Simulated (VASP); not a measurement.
# CsLuS2 (R-3m) in VASP: further runs

CsLuS2 is run at these levels: r2SCAN; tasks: single point.

Everything below comes from runs of VASP 6.6.1. Logs are shortened: lines on timing, memory, paths and dates and some standing lists are left out, and cuts for length are marked.

## (1) The cell of the first run

It takes space group R-3m (No. 166, trigonal). Conventional cell: a = 3.944 Å, b = 3.944 Å, c = 23.829 Å, α = 90.00°, β = 90.00°, γ = 120.00°. Within 4.6 Å of Cs (site symmetry -3m) lie 6 S at 3.41 Å and 6 Cs at 3.94 Å and 6 Lu at 4.58 Å. Lu (site symmetry -3m) has 6 S at 2.69 Å within 3.6 Å. S (site symmetry 3m) has 3 Lu at 2.69 Å and 3 Cs at 3.41 Å and 3 S at 3.67 Å within 3.7 Å.

## (2) Single point, r2SCAN

Input file POSCAR:

```
CsLuS2
1.0
    1.9722098680      1.1386558982      7.9431058193
   -1.9722098680      1.1386558982      7.9431058193
    0.0000000000     -2.2773117963      7.9431058193
Cs Lu S
1 1 2
Direct
    0.0000000000      0.0000000000      0.0000000000
    0.5000000000      0.5000000000      0.5000000000
    0.7729435958      0.7729435958      0.7729435958
    0.2270564042      0.2270564042      0.2270564042
```

Input file INCAR.step1:

```
SYSTEM = CsLuS2
PREC = Accurate
ENCUT = 520
ISMEAR = 0
SIGMA = 0.01
LREAL = .FALSE.
LASPH = .TRUE.
NELM = 60
NBANDS = 31
GGA = PE
ALGO = Normal
EDIFF = 1E-4
LWAVE = .TRUE.
LCHARG = .FALSE.
```

Input file INCAR.step2:

```
SYSTEM = CsLuS2
PREC = Accurate
ENCUT = 520
EDIFF = 1E-6
ISMEAR = 0
SIGMA = 0.01
LREAL = .FALSE.
LASPH = .TRUE.
NELM = 60
ALGO = Normal
ISIF = 2
LWAVE = .FALSE.
LCHARG = .TRUE.
METAGGA = R2SCAN
LMIXTAU = .TRUE.
LELF = .TRUE.
LVHAR = .TRUE.
NBANDS = 31
ISTART = 1
```

Input file KPOINTS:

```
regular mesh
0
G
  6 6 6
  0 0 0
```

Potentials or basis: VASP PAW PBE potentials, release 64 (Cs_sv, Lu, S).

Started as:

```
cat potpaw_PBE.64/Cs_sv/POTCAR potpaw_PBE.64/Lu/POTCAR potpaw_PBE.64/S/POTCAR > POTCAR
cp INCAR.step1 INCAR
mpirun -np 1 vasp_std > vasp.out
cp INCAR.step2 INCAR
mpirun -np 1 vasp_std > vasp.out
```

OUTCAR:

```text
SYSTEM = CsLuS2
   PREC = Accurate
   ENCUT = 520
   EDIFF = 1E-6
   ISMEAR = 0
   LREAL = .FALSE.
   LASPH = .TRUE.
   NELM = 60
   ISIF = 2
   METAGGA = R2SCAN
   ISTART = 1

 ion  position               nearest neighbor table
   1  0.000  0.000  0.000-
   2  0.500  0.500  0.500-   4 2.69   3 2.69   4 2.69   4 2.69   3 2.69   3 2.69
   3  0.773  0.773  0.773-   2 2.69   2 2.69   2 2.69
   4  0.227  0.227  0.227-   2 2.69   2 2.69   2 2.69

  LATTYP: Found a trigonal (rhomboedric) cell.
 ALAT       =     8.2631155792
 COS(alpha) =     0.8860672459

  Lattice vectors:

 A1 = (   1.9722098680,   1.1386558982,   7.9431058193)
 A2 = (  -1.9722098680,   1.1386558982,   7.9431058193)
 A3 = (   0.0000000000,  -2.2773117963,   7.9431058193)

Analysis of symmetry for initial positions (statically):
=====================================================================
 Subroutine PRICEL returns:
 Original cell was already a primitive cell.

 Routine SETGRP: Setting up the symmetry group for a
 trigonal (rhombohedral) supercell.

 Subroutine GETGRP returns: Found 12 space group operations
 (whereof 12 operations were pure point group operations)
 out of a pool of 12 trial point group operations.

The static configuration has the point symmetry D_3d.

Analysis of symmetry for dynamics (positions and initial velocities):
=====================================================================
 Subroutine PRICEL returns:
 Original cell was already a primitive cell.

 Routine SETGRP: Setting up the symmetry group for a
 trigonal (rhombohedral) supercell.

 Subroutine GETGRP returns: Found 12 space group operations
 (whereof 12 operations were pure point group operations)
 out of a pool of 12 trial point group operations.

The dynamic configuration has the point symmetry D_3d.

 Subroutine INISYM returns: Found 12 space group operations
 (whereof 12 operations are pure point group operations),
 and found     1 'primitive' translations

----------------------------------------------------------------------------------------

                                     Primitive cell

  volume of cell :     107.0255

  direct lattice vectors                    reciprocal lattice vectors
     1.972209868  1.138655898  7.943105819     0.253522715  0.146371408  0.041965113
    -1.972209868  1.138655898  7.943105819    -0.253522715  0.146371408  0.041965113
     0.000000000 -2.277311796  7.943105819     0.000000000 -0.292742815  0.041965113

  length of vectors
     8.263115579  8.263115579  8.263115579     0.295735400  0.295735400  0.295735400

  position of ions in fractional coordinates (direct lattice)
     0.000000000  0.000000000  0.000000000
     0.500000000  0.500000000  0.500000000
     0.772943596  0.772943596  0.772943596
     0.227056404  0.227056404  0.227056404

  ion indices of the primitive-cell ions
   primitive index   ion index
                 1           1
                 2           2
                 3           3
                 4           4

----------------------------------------------------------------------------------------

 KPOINTS: regular mesh

Automatic generation of k-mesh.
 Grid dimensions read from file:
 generate k-points for:    6    6    6

 Generating k-lattice:

  Cartesian coordinates                     Fractional coordinates (reciprocal lattice)
     0.042253786  0.024395235  0.006994186     0.166666667 -0.000000000  0.000000000
    -0.042253786  0.024395235  0.006994186    -0.000000000  0.166666667  0.000000000
     0.000000000 -0.048790469  0.006994186     0.000000000  0.000000000  0.166666667

  Length of vectors
     0.049289233  0.049289233  0.049289233

  Shift w.r.t. Gamma in fractional coordinates (k-lattice)
     0.000000000  0.000000000  0.000000000

 Subroutine IBZKPT returns following result:
 ===========================================

 Found     32 irreducible k-points:

 Following reciprocal coordinates:
            Coordinates               Weight
  0.000000  0.000000  0.000000      1.000000
  0.166667  0.000000 -0.000000      6.000000
  0.333333  0.000000 -0.000000      6.000000
  0.500000  0.000000 -0.000000      3.000000
  0.166667  0.166667 -0.000000      6.000000
  0.333333  0.166667  0.000000     12.000000
[... 16 lines left out ...]
  0.500000  0.500000  0.166667      6.000000
 -0.333333  0.500000  0.166667     12.000000
 [... further k-points ...]
   k-points           NKPTS =     32   k-points in BZ     NKDIM =     32   number of bands    NBANDS=     31
   number of dos      NEDOS =    301   number of ions     NIONS =      4
   total plane-waves  NPLWV = 262144
   dimension x,y,z NGX =    64 NGY =   64 NGZ =   64
   dimension x,y,z NGXF=   128 NGYF=  128 NGZF=  128
   ions per type =               1   1   2
   NGX,Y,Z   is equivalent  to a cutoff of  12.88, 12.88, 12.88 a.u.
   NGXF,Y,Z  is equivalent  to a cutoff of  25.75, 25.75, 25.75 a.u.
 SYSTEM =  CsLuS2
   PREC   = accura    normal or accurate (medium, high low for compatibility)
   ISTART =      1    job   : 0-new  1-cont  2-samecut
   ICHARG =      0    charge: 1-file 2-atom 10-const
   ISPIN  =      1    spin polarized calculation?
   LNONCOLLINEAR =      F non collinear calculations
   LSORBIT =      F    spin-orbit coupling
   LASPH  =      T    aspherical Exc in radial PAW
   ENCUT  =  520.0 eV  38.22 Ry    6.18 a.u.  15.36 15.36 15.36*2*pi/ulx,y,z
   NELM   =     60;   NELMIN=  2; NELMDL=  0     # of ELM steps
   EDIFF  = 0.1E-05   stopping-criterion for ELM
   LREAL  =      F    real-space projection
   EDIFFG = 0.1E-04   stopping-criterion for IOM
   NSW    =      0    number of steps for IOM
   IBRION =     -1    ionic relax: 0-MD 1-quasi-New 2-CG
   NFREE  =      0    steps in history (QN), initial steepest desc. (CG)
   ISIF   =      2    stress and relaxation
   ISYM   =      2    0-nonsym 1-usesym 2-fastsym
   POTIM  = 0.5000    time-step for ionic-motion
   TEBEG  =    0.0;   TEEND  =   0.0 temperature during run
   PSTRESS=    0.0 pullay stress
   NELECT =      46.0000    total number of electrons
   NUPDOWN=      -1.0000    fix difference up-down
   EMIN   =  10.00;   EMAX   =-10.00  energy-range for DOS
   EFERMI =   0.00;   METHOD = LEGACY
   ISMEAR =     0;   SIGMA  =   0.01  broadening in eV -4-tet -1-fermi 0-gaus
   EFERMI_NEDOS =   21; number of points for ismear=-14 and -15
   IALGO  =     38    algorithm
   IMIX   =      4    mixing-type and parameters
     AMIX     =   0.40;   BMIX     =  1.00
     AMIX_MAG =   1.60;   BMIX_MAG =  1.00
  volume/ion in A,a.u.               =      26.76       180.56
  Fermi-wavevector in a.u.,A,eV,Ry     =   1.235469  2.334697 20.767696  1.526383
  Thomas-Fermi vector in A             =   2.370117
   LORBIT       =      0    0 simple, 1 ext, 2 COOP (PROOUT), +10 PAW based schemes
   METAGGA = R2SCAN    functional components
   LHFCALC =     F    Hartree Fock is set to
   AEXX    =    0.0000 exact exchange contribution
   IVDW    =     0    specifies the selected vdW correction
   LEPSILON=     F    determine dielectric tensor
   LRPA    =     F    only Hartree local field effects (RPA)
 non-spin polarized calculation
 Gauss-broadening in eV      SIGMA  =   0.01
  energy-cutoff  :      520.00
  volume of cell :      107.03
 maximum number of plane-waves:      2922
 NGX is ok and might be reduce to    64
   NGX = 31   NGY = 31   NGZ = 31

 number of electron      45.9999995 magnetization

 Free energy of the ion-electron system (eV)
  ---------------------------------------------------
  ext. energy  EPLUGINS =         0.00000000
  ---------------------------------------------------
  free energy    TOTEN  =       -87.38879812 eV

  energy without entropy =      -87.38879812  energy(sigma->0) =      -87.38879812

 E-fermi :   2.4057     XC(G=0): -10.0780

 val. band max:        2.2998120408   @ k =   0.0000   0.0000   0.0000
 cond. band min:       4.6188142328   @ k =   0.5000   0.5000  -0.0000
 fundamental gap:      2.3190021920
 Fermi energy:         2.4057224099

 k-point     1 :       0.0000    0.0000    0.0000
  band No.  band energies     occupation
      1     -54.1838      2.00000
      2     -24.2636      2.00000
      3     -24.1421      2.00000
      4     -24.1421      2.00000
      5     -19.6561      2.00000
      6      -9.9655      2.00000
[... 23 lines left out ...]
     30       8.4205      0.00000
     31       8.7960      0.00000

 k-point     2 :       0.1667    0.0000   -0.0000
  band No.  band energies     occupation
      1     -54.1830      2.00000
      2     -24.2562      2.00000
      3     -24.1765      2.00000
      4     -24.1494      2.00000
      5     -19.5959      2.00000
      6      -9.7835      2.00000
[... 23 lines left out ...]
     30       8.6087      0.00000
     31       9.5468      0.00000

 k-point     3 :       0.3333    0.0000   -0.0000
  band No.  band energies     occupation
      1     -54.1813      2.00000
      2     -24.2481      2.00000
      3     -24.2373      2.00000
      4     -24.1640      2.00000
      5     -19.4711      2.00000
      6      -9.4232      2.00000
[... 23 lines left out ...]
     30       9.3439      0.00000
     31       9.7356      0.00000

 k-point     4 :       0.5000    0.0000   -0.0000
  band No.  band energies     occupation
      1     -54.1805      2.00000
      2     -24.2787      2.00000
      3     -24.2325      2.00000
      4     -24.1713      2.00000
      5     -19.4064      2.00000
      6      -9.3563      2.00000
[... 23 lines left out ...]
     30       9.9480      0.00000
     31       9.9994      0.00000

 k-point     5 :       0.1667    0.1667   -0.0000
  band No.  band energies     occupation
      1     -54.1830      2.00000
      2     -24.2562      2.00000
      3     -24.1765      2.00000
      4     -24.1494      2.00000
      5     -19.5959      2.00000
      6      -9.8070      2.00000
[... 23 lines left out ...]
     30       8.8423      0.00000
     31       9.2610      0.00000
[... 542 lines left out ...]
     30       9.5935      0.00000
     31      10.0022      0.00000

 k-point    22 :      -0.1667    0.3333    0.1667
  band No.  band energies     occupation
      1     -54.1805      2.00000
      2     -24.2605      2.00000
      3     -24.2331      2.00000
      4     -24.1894      2.00000
      5     -19.4067      2.00000
      6      -9.2607      2.00000
[... 23 lines left out ...]
     30       9.4978      0.00000
     31       9.6125      0.00000

 k-point    23 :       0.5000    0.5000    0.1667
  band No.  band energies     occupation
      1     -54.1813      2.00000
      2     -24.2481      2.00000
      3     -24.2373      2.00000
      4     -24.1640      2.00000
      5     -19.4711      2.00000
      6      -9.4573      2.00000
[... 23 lines left out ...]
     30       9.1183      0.00000
     31       9.5827      0.00000

 k-point    24 :      -0.3333    0.5000    0.1667
  band No.  band energies     occupation
      1     -54.1805      2.00000
      2     -24.2605      2.00000
      3     -24.2331      2.00000
      4     -24.1894      2.00000
      5     -19.4067      2.00000
      6      -9.2030      2.00000
[... 23 lines left out ...]
     30       9.5573      0.00000
     31       9.5820      0.00000

 [... further k-points ...]

------------------------ aborting loop because EDIFF is reached ----------------------------------------

  FORCE on cell =-STRESS in cart. coord.  units (eV):
  Direction    XX          YY          ZZ          XY          YZ          ZX
  --------------------------------------------------------------------------------------
  -------------------------------------------------------------------------------------
  Total        1.5269273      1.5269273      1.5306582      0.0000000      0.0000000      0.0000000
  in kB       22.8581835     22.8581835     22.9140353      0.0000000      0.0000000      0.0000000
  external PRESSURE =      22.8768007 kB  Pullay stress =       0.0000000 kB

 VOLUME and BASIS-vectors are now :
 -----------------------------------------------------------------------------
  energy-cutoff  :      520.00
  volume of cell :      107.03
      direct lattice vectors                 reciprocal lattice vectors
     1.972209868  1.138655898  7.943105819     0.253522715  0.146371408  0.041965113
    -1.972209868  1.138655898  7.943105819    -0.253522715  0.146371408  0.041965113
     0.000000000 -2.277311796  7.943105819     0.000000000 -0.292742815  0.041965113

 POSITION                                       TOTAL-FORCE (eV/Angst)
 -----------------------------------------------------------------------------------
      0.00000      0.00000      0.00000         0.000000      0.000000     -0.000000
      0.00000      0.00000     11.91466         0.000000      0.000000     -0.000000
      0.00000      0.00000     18.41872         0.000000     -0.000000     -0.026198
      0.00000      0.00000      5.41060         0.000000      0.000000      0.026198
 -----------------------------------------------------------------------------------
    total drift:                                0.000000      0.000000     -0.000000

  FREE ENERGIE OF THE ION-ELECTRON SYSTEM (eV)
  ---------------------------------------------------
  free  energy   TOTEN  =       -87.3887981233 eV

  energy  without entropy=      -87.3887981233  energy(sigma->0) =      -87.38879812
```

Wall time 49 min (1 thread of Oxide Virtual Turin-like, shared host); peak memory 0.7 GiB.

What came out:

| Item | Value |
| --- | --- |
| Free energy | -87.3888 eV |
| Pressure | 2.3 GPa |
| Largest force | 0.026 eV/Å |
| Band gap on the k mesh | 2.32 eV (least direct gap 3.06 eV) |

Forces in eV/Å, atoms in the order of the input:
```
Cs   0.000  0.000  0.000
Lu   0.000  0.000  0.000
S    0.000  0.000 -0.026
S    0.000  0.000  0.026
```

Caveat: the PAW data sets were made with another functional, which shifts forces and pressure a little; spin-orbit coupling is left out, which moves the levels of the heavy elements. A k mesh can miss the band edges.

## (3) Single point, r2SCAN

This run uses another cell than the first one, of 27.81 Å³/atom.

Input file POSCAR:

```
CsLuS2
1.0
    1.9990438804      1.1541485225      8.0361785150
   -1.9990438804      1.1541485225      8.0361785150
    0.0000000000     -2.3082970450      8.0361785150
Cs Lu S
1 1 2
Direct
    0.0000000000      0.0000000000      0.0000000000
    0.5000000000      0.5000000000      0.5000000000
    0.7737799891      0.7737799891      0.7737799891
    0.2262200109      0.2262200109      0.2262200109
```

Input file INCAR.step1:

```
PREC = Accurate ; ENCUT = 520
ISMEAR = 0 ; SIGMA = 0.01
LREAL = False ; LASPH = True
NELM = 80 ; NBANDS = 31
GGA = PE ; ALGO = Normal
EDIFF = 1E-4 ; LWAVE = True
LCHARG = False
```

Input file INCAR.step2:

```
PREC = Accurate ; ENCUT = 520
EDIFF = 1E-6 ; ISMEAR = 0
SIGMA = 0.01 ; LREAL = False
LASPH = True ; NELM = 80
ALGO = Normal ; ISIF = 2
LWAVE = False ; LCHARG = True
METAGGA = R2SCAN ; LMIXTAU = True
LELF = True ; LVHAR = True
NBANDS = 31 ; ISTART = 1
```

Input file KPOINTS:

```
regular mesh
0
Gamma
  6 6 6
```

Potentials or basis: VASP PAW PBE potentials, release 64 (Cs_sv, Lu, S).

Started as:

```
cat potpaw_PBE.64/Cs_sv/POTCAR potpaw_PBE.64/Lu/POTCAR potpaw_PBE.64/S/POTCAR > POTCAR
cp INCAR.step1 INCAR
mpirun -np 1 vasp_std > vasp.out
cp INCAR.step2 INCAR
mpirun -np 1 vasp_std > vasp.out
```

OUTCAR:

```text
PREC = Accurate
   ENCUT = 520
   EDIFF = 1E-6
   ISMEAR = 0
   LREAL = False
   LASPH = True
   NELM = 80
   ISIF = 2
   METAGGA = R2SCAN
   ISTART = 1

 ion  position               nearest neighbor table
   1  0.000  0.000  0.000-
   2  0.500  0.500  0.500-   4 2.72   4 2.72   3 2.72   3 2.72   4 2.72   3 2.72
   3  0.774  0.774  0.774-   2 2.72   2 2.72   2 2.72
   4  0.226  0.226  0.226-   2 2.72   2 2.72   2 2.72
[... 1016 lines left out ...]

  FORCE on cell =-STRESS in cart. coord.  units (eV):
  Direction    XX          YY          ZZ          XY          YZ          ZX
  --------------------------------------------------------------------------------------
  -------------------------------------------------------------------------------------
  Total        0.1868949      0.1868949      0.1445953      0.0000000      0.0000000      0.0000000
  in kB        2.6916778      2.6916778      2.0824750      0.0000000      0.0000000      0.0000000
  external PRESSURE =       2.4886102 kB  Pullay stress =       0.0000000 kB

 VOLUME and BASIS-vectors are now :
 -----------------------------------------------------------------------------
  energy-cutoff  :      520.00
  volume of cell :      111.25
      direct lattice vectors                 reciprocal lattice vectors
     1.999043880  1.154148523  8.036178515     0.250119572  0.144406602  0.041479085
    -1.999043880  1.154148523  8.036178515    -0.250119572  0.144406602  0.041479085
     0.000000000 -2.308297045  8.036178515     0.000000000 -0.288813205  0.041479085

 POSITION                                       TOTAL-FORCE (eV/Angst)
 -----------------------------------------------------------------------------------
      0.00000      0.00000      0.00000        -0.000000     -0.000000      0.000000
      0.00000      0.00000     12.05427         0.000000     -0.000000      0.000000
      0.00000      0.00000     18.65470        -0.000000      0.000000     -0.027517
      0.00000      0.00000      5.45383        -0.000000     -0.000000      0.027517
 -----------------------------------------------------------------------------------
    total drift:                               -0.000000      0.000000     -0.000000

  FREE ENERGIE OF THE ION-ELECTRON SYSTEM (eV)
  ---------------------------------------------------
  free  energy   TOTEN  =       -87.4228917055 eV

  energy  without entropy=      -87.4228917055  energy(sigma->0) =      -87.42289171
```

OSZICAR.step1:

```text
N       E                     dE             d eps       ncg     rms          rms(c)
DAV:   1     0.331618823993E+03    0.33162E+03   -0.19381E+04  2912   0.383E+03
DAV:   2     0.213004987323E+02   -0.31032E+03   -0.29276E+03  2630   0.640E+02
DAV:   3    -0.187402962098E+02   -0.40041E+02   -0.39395E+02  2418   0.118E+02
DAV:   4    -0.219639735028E+02   -0.32237E+01   -0.32083E+01  3400   0.314E+01
DAV:   5    -0.220547582685E+02   -0.90785E-01   -0.90712E-01  2765   0.404E+00    0.832E+00
DAV:   6    -0.207831317391E+02    0.12716E+01   -0.22665E+00  3310   0.582E+01    0.560E+00
DAV:   7    -0.207557993417E+02    0.27332E-01   -0.23918E+00  2564   0.639E+00    0.313E+00
DAV:   8    -0.207488192743E+02    0.69801E-02   -0.32766E-01  2824   0.595E+00    0.733E-01
DAV:   9    -0.207428606449E+02    0.59586E-02   -0.33946E-02  3124   0.289E+00    0.310E-01
DAV:  10    -0.207436871679E+02   -0.82652E-03   -0.75352E-03  2919   0.472E-01    0.190E-01
DAV:  11    -0.207444540064E+02   -0.76684E-03   -0.15134E-03  2537   0.308E-01    0.776E-02
DAV:  12    -0.207443498077E+02    0.10420E-03   -0.63280E-04  2465   0.229E-01    0.273E-02
DAV:  13    -0.207443822619E+02   -0.32454E-04   -0.26117E-04  2256   0.108E-01
   1 F= -.20744382E+02 E0= -.20744382E+02  d E =-.309025-141
```

Wall time 57 min (1 thread of Oxide Virtual Turin-like, shared host); peak memory 0.7 GiB.

What came out:

* Free energy: -87.4229 eV
* Pressure: 0.2 GPa
* Largest force: 0.028 eV/Å
* Band gap on the k mesh: 2.42 eV (least direct gap 3.13 eV)

Forces on the atoms (eV/Å):
```
Cs   0.000  0.000  0.000
Lu   0.000  0.000  0.000
S    0.000  0.000 -0.028
S    0.000  0.000  0.028
```

Levels at points of the mesh, in eV from the valence-band top:
```csv
k point,band 19,band 20,band 21,band 22,band 23,band 24,band 25,band 26,band 27,band 28
"(0.00, 0.00, 0.00)",-1.73,-1.73,-0.12,0.00,0.00,3.28,4.18,4.18,4.25,5.76
"(0.50, 0.00, 0.00)",-2.49,-1.44,-1.23,-1.22,-0.96,3.18,3.47,5.56,5.77,6.20
"(0.50, 0.50, 0.00)",-2.09,-1.76,-1.55,-0.83,-0.71,2.42,4.54,5.57,6.05,6.45
"(0.50, 0.50, 0.50)",-1.69,-1.69,-0.82,-0.08,-0.08,3.62,4.27,4.27,4.30,5.93
```

Caveat: the PAW data sets were made with another functional, which shifts forces and pressure a little; spin-orbit coupling is left out, which moves the levels of the heavy elements. A k mesh can miss the band edges.
